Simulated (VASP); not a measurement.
# ZrPRu (P-62m) in VASP: single point with PBEsol

Aim: the single point of ZrPRu with PBEsol.

All numbers are computed with VASP 6.6.1; they aren't measurements. Logs are shortened: lines on timing, memory, paths and dates and some standing lists are left out, and cuts for length are marked.

## (1) The cell of the first run

The structure is hexagonal, space group P-62m (No. 189). The conventional cell has a = 6.408 Å, b = 6.408 Å, c = 3.775 Å, α = 90.00°, β = 90.00°, γ = 120.00°. Within 3.5 Å of Zr (site symmetry m2m) lie 5 P at 2.67 to 2.70 Å and 6 Ru at 2.88 to 2.99 Å and 4 Zr at 3.34 Å. P (site symmetry -6) has 3 Ru at 2.47 Å and 6 Zr at 2.70 Å within 3.3 Å. P (site symmetry -62m) has 6 Ru at 2.45 Å and 3 Zr at 2.67 Å within 3.2 Å. Within 3.2 Å of Ru (site symmetry m2m) lie 4 P at 2.45 to 2.47 Å and 2 Ru at 2.71 Å and 6 Zr at 2.88 to 2.99 Å.

## (2) Single point, PBEsol

POSCAR

```
ZrPRu
1.0
    6.4075267968      0.0000000000      0.0000000000
   -3.2037633984      5.5490809815      0.0000000000
    0.0000000000      0.0000000000      3.7751937554
Zr P Ru
3 3 3
Direct
    0.4159186291      0.4159186291      0.0000000000
    0.5840813709      0.0000000000      0.0000000000
    0.0000000000      0.5840813709      0.0000000000
    0.6666666667      0.3333333333      0.5000000000
    0.3333333333      0.6666666667      0.5000000000
    0.0000000000      0.0000000000      0.0000000000
    0.7558067318      0.7558067318      0.5000000000
    0.2441932682      0.0000000000      0.5000000000
    0.0000000000      0.2441932682      0.5000000000
```

INCAR.step1

```
SYSTEM = ZrPRu
PREC = Accurate
ENCUT = 520
EDIFF = 1E-7
ISMEAR = 0
SIGMA = 0.1
LREAL = .FALSE.
LASPH = .TRUE.
NELM = 60
ALGO = Normal
ISIF = 2
LWAVE = .FALSE.
LCHARG = .TRUE.
LMAXMIX = 4
GGA = PS
NBANDS = 56
```

KPOINTS.step1

```
regular mesh
0
G
  6 6 10
  0 0 0
```

INCAR.step2

```
SYSTEM = ZrPRu
PREC = Accurate
ENCUT = 520
EDIFF = 1E-7
ISMEAR = -5
SIGMA = 0.1
LREAL = .FALSE.
LASPH = .TRUE.
NELM = 60
ALGO = Normal
ISIF = 2
LWAVE = .FALSE.
LCHARG = .FALSE.
LMAXMIX = 4
GGA = PS
LORBIT = 11
NBANDS = 56
NEDOS = 2001
ICHARG = 11
```

KPOINTS.step2

```
regular mesh
0
G
  9 9 15
  0 0 0
```

Potentials or basis: VASP PAW PBE potentials, release 64 (Zr_sv, P, Ru_pv).

Started as:

```console
$ cat potpaw_PBE.64/Zr_sv/POTCAR potpaw_PBE.64/P/POTCAR potpaw_PBE.64/Ru_pv/POTCAR > POTCAR
$ cp INCAR.step1 INCAR
$ cp KPOINTS.step1 KPOINTS
$ mpirun -np 1 vasp_std > vasp.out
$ cp INCAR.step2 INCAR
$ cp KPOINTS.step2 KPOINTS
$ mpirun -np 1 vasp_std > vasp.out
```

OUTCAR:

```text
SYSTEM = ZrPRu
   PREC = Accurate
   ENCUT = 520
   EDIFF = 1E-7
   ISMEAR = -5
   LREAL = .FALSE.
   LASPH = .TRUE.
   NELM = 60
   ISIF = 2
   GGA = PS
   LORBIT = 11
   ICHARG = 11

 ion  position               nearest neighbor table
   1  0.416  0.416  0.000-   6 2.67   4 2.70   4 2.70   5 2.70   5 2.70   7 2.88   7 2.88   9 2.99
                             9 2.99   8 2.99   8 2.99   3 3.34   3 3.34   2 3.34   2 3.34
   2  0.584  0.000  0.000-   6 2.67   4 2.70   4 2.70   5 2.70   5 2.70   8 2.88   8 2.88   9 2.99
                             7 2.99   7 2.99   9 2.99   1 3.34   3 3.34   1 3.34   3 3.34
   3  0.000  0.584  0.000-   6 2.67   5 2.70   5 2.70   4 2.70   4 2.70   9 2.88   9 2.88   7 2.99
                             7 2.99   8 2.99   8 2.99   1 3.34   1 3.34   2 3.34   2 3.34
   4  0.667  0.333  0.500-   9 2.47   8 2.47   7 2.47   2 2.70   2 2.70   3 2.70   3 2.70   1 2.70
                             1 2.70
   5  0.333  0.667  0.500-   8 2.47   9 2.47   7 2.47   3 2.70   3 2.70   2 2.70   2 2.70   1 2.70
                             1 2.70
   6  0.000  0.000  0.000-   8 2.45   8 2.45   9 2.45   7 2.45   7 2.45   9 2.45   2 2.67   1 2.67
                             3 2.67
   7  0.756  0.756  0.500-   6 2.45   6 2.45   5 2.47   4 2.47   8 2.71   9 2.71   1 2.88   1 2.88
                             3 2.99   3 2.99   2 2.99   2 2.99
   8  0.244  0.000  0.500-   6 2.45   6 2.45   5 2.47   4 2.47   9 2.71   7 2.71   2 2.88   2 2.88
                             1 2.99   3 2.99   3 2.99   1 2.99
   9  0.000  0.244  0.500-   6 2.45   6 2.45   4 2.47   5 2.47   8 2.71   7 2.71   3 2.88   3 2.88
                             1 2.99   1 2.99   2 2.99   2 2.99

  LATTYP: Found a hexagonal cell.
 ALAT       =     6.4075267968
 C/A-ratio  =     0.5891811108

  Lattice vectors:

 A1 = (   6.4075267968,   0.0000000000,   0.0000000000)
 A2 = (  -3.2037633984,   5.5490809815,   0.0000000000)
 A3 = (   0.0000000000,   0.0000000000,   3.7751937554)

Analysis of symmetry for initial positions (statically):
=====================================================================
 Subroutine PRICEL returns:
 Original cell was already a primitive cell.

 Routine SETGRP: Setting up the symmetry group for a
 hexagonal supercell.

 Subroutine GETGRP returns: Found 12 space group operations
 (whereof 12 operations were pure point group operations)
 out of a pool of 24 trial point group operations.

The static configuration has the point symmetry D_3h.

Analysis of symmetry for dynamics (positions and initial velocities):
=====================================================================
 Subroutine PRICEL returns:
 Original cell was already a primitive cell.

 Routine SETGRP: Setting up the symmetry group for a
 hexagonal supercell.

 Subroutine GETGRP returns: Found 12 space group operations
 (whereof 12 operations were pure point group operations)
 out of a pool of 24 trial point group operations.

The dynamic configuration has the point symmetry D_3h.

 Subroutine INISYM returns: Found 12 space group operations
 (whereof 12 operations are pure point group operations),
 and found     1 'primitive' translations

----------------------------------------------------------------------------------------

                                     Primitive cell

  volume of cell :     134.2304

  direct lattice vectors                    reciprocal lattice vectors
     6.407526797  0.000000000  0.000000000     0.156066456  0.090105010  0.000000000
    -3.203763398  5.549080982  0.000000000     0.000000000  0.180210021  0.000000000
     0.000000000  0.000000000  3.775193755     0.000000000  0.000000000  0.264887067

  length of vectors
     6.407526797  6.407526797  3.775193755     0.180210021  0.180210021  0.264887067

  position of ions in fractional coordinates (direct lattice)
     0.415918629  0.415918629  0.000000000
     0.584081371  0.000000000  0.000000000
     1.000000000  0.584081371  0.000000000
     0.666666667  0.333333333  0.500000000
     0.333333333  0.666666667  0.500000000
     0.000000000  0.000000000  0.000000000
     0.755806732  0.755806732  0.500000000
     0.244193268  0.000000000  0.500000000
     1.000000000  0.244193268  0.500000000

  ion indices of the primitive-cell ions
   primitive index   ion index
                 1           1
                 2           2
                 3           3
                 4           4
                 5           5
                 6           6
                 7           7
                 8           8
                 9           9

----------------------------------------------------------------------------------------

 KPOINTS: regular mesh

Automatic generation of k-mesh.
 Grid dimensions read from file:
 generate k-points for:    9    9   15

 Generating k-lattice:

  Cartesian coordinates                     Fractional coordinates (reciprocal lattice)
     0.017340717  0.010011668  0.000000000     0.111111111  0.000000000  0.000000000
     0.000000000  0.020023336  0.000000000     0.000000000  0.111111111  0.000000000
     0.000000000  0.000000000  0.017659138     0.000000000  0.000000000  0.066666667

  Length of vectors
     0.020023336  0.020023336  0.017659138

  Shift w.r.t. Gamma in fractional coordinates (k-lattice)
     0.000000000  0.000000000  0.000000000

 TETIRR: Found   1191 inequivalent tetrahedra from     7290

 Subroutine IBZKPT returns following result:
 ===========================================

 Found     96 irreducible k-points:

 Following reciprocal coordinates:
            Coordinates               Weight
  0.000000  0.000000  0.000000      1.000000
  0.111111  0.000000  0.000000      6.000000
  0.222222  0.000000  0.000000      6.000000
  0.333333  0.000000  0.000000      6.000000
  0.444444  0.000000  0.000000      6.000000
  0.111111  0.111111  0.000000      6.000000
[... 16 lines left out ...]
  0.333333  0.222222  0.066667     24.000000
  0.333333  0.333333  0.066667      4.000000
 [... further k-points ...]
   k-points           NKPTS =     96   k-points in BZ     NKDIM =     96   number of bands    NBANDS=     56
   number of dos      NEDOS =   2001   number of ions     NIONS =      9
   total plane-waves  NPLWV =  64512
   dimension x,y,z NGX =    48 NGY =   48 NGZ =   28
   dimension x,y,z NGXF=    96 NGYF=   96 NGZF=   56
   ions per type =               3   3   3
   NGX,Y,Z   is equivalent  to a cutoff of  12.45, 12.45, 12.33 a.u.
   NGXF,Y,Z  is equivalent  to a cutoff of  24.91, 24.91, 24.66 a.u.
 SYSTEM =  ZrPRu
   PREC   = accura    normal or accurate (medium, high low for compatibility)
   ISTART =      0    job   : 0-new  1-cont  2-samecut
   ICHARG =     11    charge: 1-file 2-atom 10-const
   ISPIN  =      1    spin polarized calculation?
   LNONCOLLINEAR =      F non collinear calculations
   LSORBIT =      F    spin-orbit coupling
   LASPH  =      T    aspherical Exc in radial PAW
   ENCUT  =  520.0 eV  38.22 Ry    6.18 a.u.  11.91 11.91  7.02*2*pi/ulx,y,z
   NELM   =     60;   NELMIN=  2; NELMDL=  0     # of ELM steps
   EDIFF  = 0.1E-06   stopping-criterion for ELM
   LREAL  =      F    real-space projection
   EDIFFG = 0.1E-05   stopping-criterion for IOM
   NSW    =      0    number of steps for IOM
   IBRION =     -1    ionic relax: 0-MD 1-quasi-New 2-CG
   NFREE  =      0    steps in history (QN), initial steepest desc. (CG)
   ISIF   =      2    stress and relaxation
   ISYM   =      2    0-nonsym 1-usesym 2-fastsym
   POTIM  = 0.5000    time-step for ionic-motion
   TEBEG  =    0.0;   TEEND  =   0.0 temperature during run
   PSTRESS=    0.0 pullay stress
   NELECT =      93.0000    total number of electrons
   NUPDOWN=      -1.0000    fix difference up-down
   EMIN   =  10.00;   EMAX   =-10.00  energy-range for DOS
   EFERMI =   0.00;   METHOD = LEGACY
   ISMEAR =    -5;   SIGMA  =   0.10  broadening in eV -4-tet -1-fermi 0-gaus
   EFERMI_NEDOS =   21; number of points for ismear=-14 and -15
   IALGO  =     38    algorithm
   IMIX   =      4    mixing-type and parameters
     AMIX     =   0.40;   BMIX     =  1.00
     AMIX_MAG =   1.60;   BMIX_MAG =  1.00
  volume/ion in A,a.u.               =      14.91       100.65
  Fermi-wavevector in a.u.,A,eV,Ry     =   1.448613  2.737481 28.551530  2.098478
  Thomas-Fermi vector in A             =   2.566433
   LORBIT       =     11    0 simple, 1 ext, 2 COOP (PROOUT), +10 PAW based schemes
   GGA     = PS    functional components
   LHFCALC =     F    Hartree Fock is set to
   AEXX    =    0.0000 exact exchange contribution
   IVDW    =     0    specifies the selected vdW correction
   LEPSILON=     F    determine dielectric tensor
   LRPA    =     F    only Hartree local field effects (RPA)
 non-spin polarized calculation
 Fermi weights with tetrahedron method with Bloechl corrections
  energy-cutoff  :      520.00
  volume of cell :      134.23
 maximum number of plane-waves:      3663
 NGX is ok and might be reduce to    48

 number of electron      93.0000011 magnetization

 Free energy of the ion-electron system (eV)
  ---------------------------------------------------
  ext. energy  EPLUGINS =         0.00000000
  ---------------------------------------------------
  free energy    TOTEN  =       -85.80229059 eV

  energy without entropy =      -85.80229059  energy(sigma->0) =      -85.80229059

 E-fermi :  12.0435     XC(G=0): -12.8147

 val. band max:       12.0946693990   @ k =   0.0000   0.0000   0.2000
 cond. band min:      12.0263842118   @ k =   0.4444   0.1111   0.0000
 fundamental gap:     -0.0682851873
 Fermi energy:        12.0434577679

 k-point     1 :       0.0000    0.0000    0.0000
  band No.  band energies     occupation
      1     -36.7372      2.00000
      2     -36.6909      2.00000
      3     -36.6909      2.00000
      4     -30.9395      2.00000
      5     -30.6961      2.00000
      6     -30.6961      2.00000
[... 48 lines left out ...]
     55      14.8485      0.00000
     56      14.8492      0.00000

 k-point     2 :       0.1111    0.0000    0.0000
  band No.  band energies     occupation
      1     -36.7360      2.00000
      2     -36.6922      2.00000
      3     -36.6908      2.00000
      4     -30.9392      2.00000
      5     -30.6965      2.00000
      6     -30.6964      2.00000
[... 48 lines left out ...]
     55      14.7250      0.00000
     56      14.8789      0.00000

 k-point     3 :       0.2222    0.0000    0.0000
  band No.  band energies     occupation
      1     -36.7327      2.00000
      2     -36.6958      2.00000
      3     -36.6907      2.00000
      4     -30.9385      2.00000
      5     -30.6974      2.00000
      6     -30.6971      2.00000
[... 1172 lines left out ...]
 k-point    23 :       0.3333    0.2222    0.0667
  band No.  band energies     occupation
      1     -36.7195      2.00000
      2     -36.7088      2.00000
      3     -36.6899      2.00000
      4     -30.9369      2.00000
      5     -30.6992      2.00000
      6     -30.6989      2.00000
[... 48 lines left out ...]
     55      15.0095      0.00000
     56      15.1630      0.00000

 k-point    24 :       0.3333    0.3333    0.0667
  band No.  band energies     occupation
      1     -36.7142      2.00000
      2     -36.7141      2.00000
      3     -36.6899      2.00000
      4     -30.9367      2.00000
      5     -30.6992      2.00000
      6     -30.6992      2.00000
[... 48 lines left out ...]
     55      14.9852      0.00000
     56      15.3007      0.00000

 [... further k-points ...]
[... 5 lines left out ...]
  --------------------------------------------------------------------------------------
  -------------------------------------------------------------------------------------
  Total        0.2153318      0.2153318      0.1013299      0.0000000      0.0000000     -0.0000000
  in kB        2.5702067      2.5702067      1.2094761      0.0000000      0.0000000     -0.0000000
  external PRESSURE =       2.1166298 kB  Pullay stress =       0.0000000 kB

 VOLUME and BASIS-vectors are now :
 -----------------------------------------------------------------------------
  energy-cutoff  :      520.00
  volume of cell :      134.23
      direct lattice vectors                 reciprocal lattice vectors
     6.407526797  0.000000000  0.000000000     0.156066456  0.090105010  0.000000000
    -3.203763398  5.549080982  0.000000000     0.000000000  0.180210021  0.000000000
     0.000000000  0.000000000  3.775193755     0.000000000  0.000000000  0.264887067

 POSITION                                       TOTAL-FORCE (eV/Angst)
 -----------------------------------------------------------------------------------
      1.33250      2.30797      0.00000        -0.000180     -0.000311      0.000000
      3.74252      0.00000      0.00000         0.000359     -0.000000      0.000000
     -1.87126      3.24111      0.00000        -0.000180      0.000311      0.000000
      3.20376      1.84969      1.88760         0.000000     -0.000000      0.000000
     -0.00000      3.69939      1.88760         0.000000     -0.000000      0.000000
      0.00000      0.00000      0.00000         0.000000     -0.000000      0.000000
      2.42143      4.19403      1.88760         0.011919      0.020644      0.000000
      1.56467      0.00000      1.88760        -0.023838     -0.000000      0.000000
     -0.78234      1.35505      1.88760         0.011919     -0.020644     -0.000000
 -----------------------------------------------------------------------------------
    total drift:                                0.000000      0.000000      0.000000

  FREE ENERGIE OF THE ION-ELECTRON SYSTEM (eV)
  ---------------------------------------------------
  free  energy   TOTEN  =       -85.8022905852 eV

  energy  without entropy=      -85.8022905852  energy(sigma->0) =      -85.80229059

 total charge

# of ion       s       p       d       tot
------------------------------------------
    1        2.167   6.005   1.705   9.876
    2        2.167   6.005   1.705   9.876
    3        2.167   6.005   1.705   9.876
    4        0.990   1.508   0.000   2.499
    5        0.990   1.508   0.000   2.499
    6        0.985   1.456   0.000   2.440
    7        0.345   6.308   6.160  12.813
    8        0.345   6.308   6.160  12.813
    9        0.345   6.308   6.160  12.813
--------------------------------------------------
tot         10.499  41.410  23.595  75.505
```

Wall time 12 min (1 thread of Intel Xeon Platinum 8259CL at 2.50GHz (Skylake/Cascade Lake), shared host); peak memory 0.64 GiB.

Results:

```yaml
Valence_electrons_inside_the_program's_atomic_spheres: Zr 9.88; P 2.50, 2.44 (each value once); Ru 12.81
```

Caveat: the PAW data sets were made with another functional, which shifts forces and pressure a little; tetrahedron occupations give inexact forces and stress in metals.
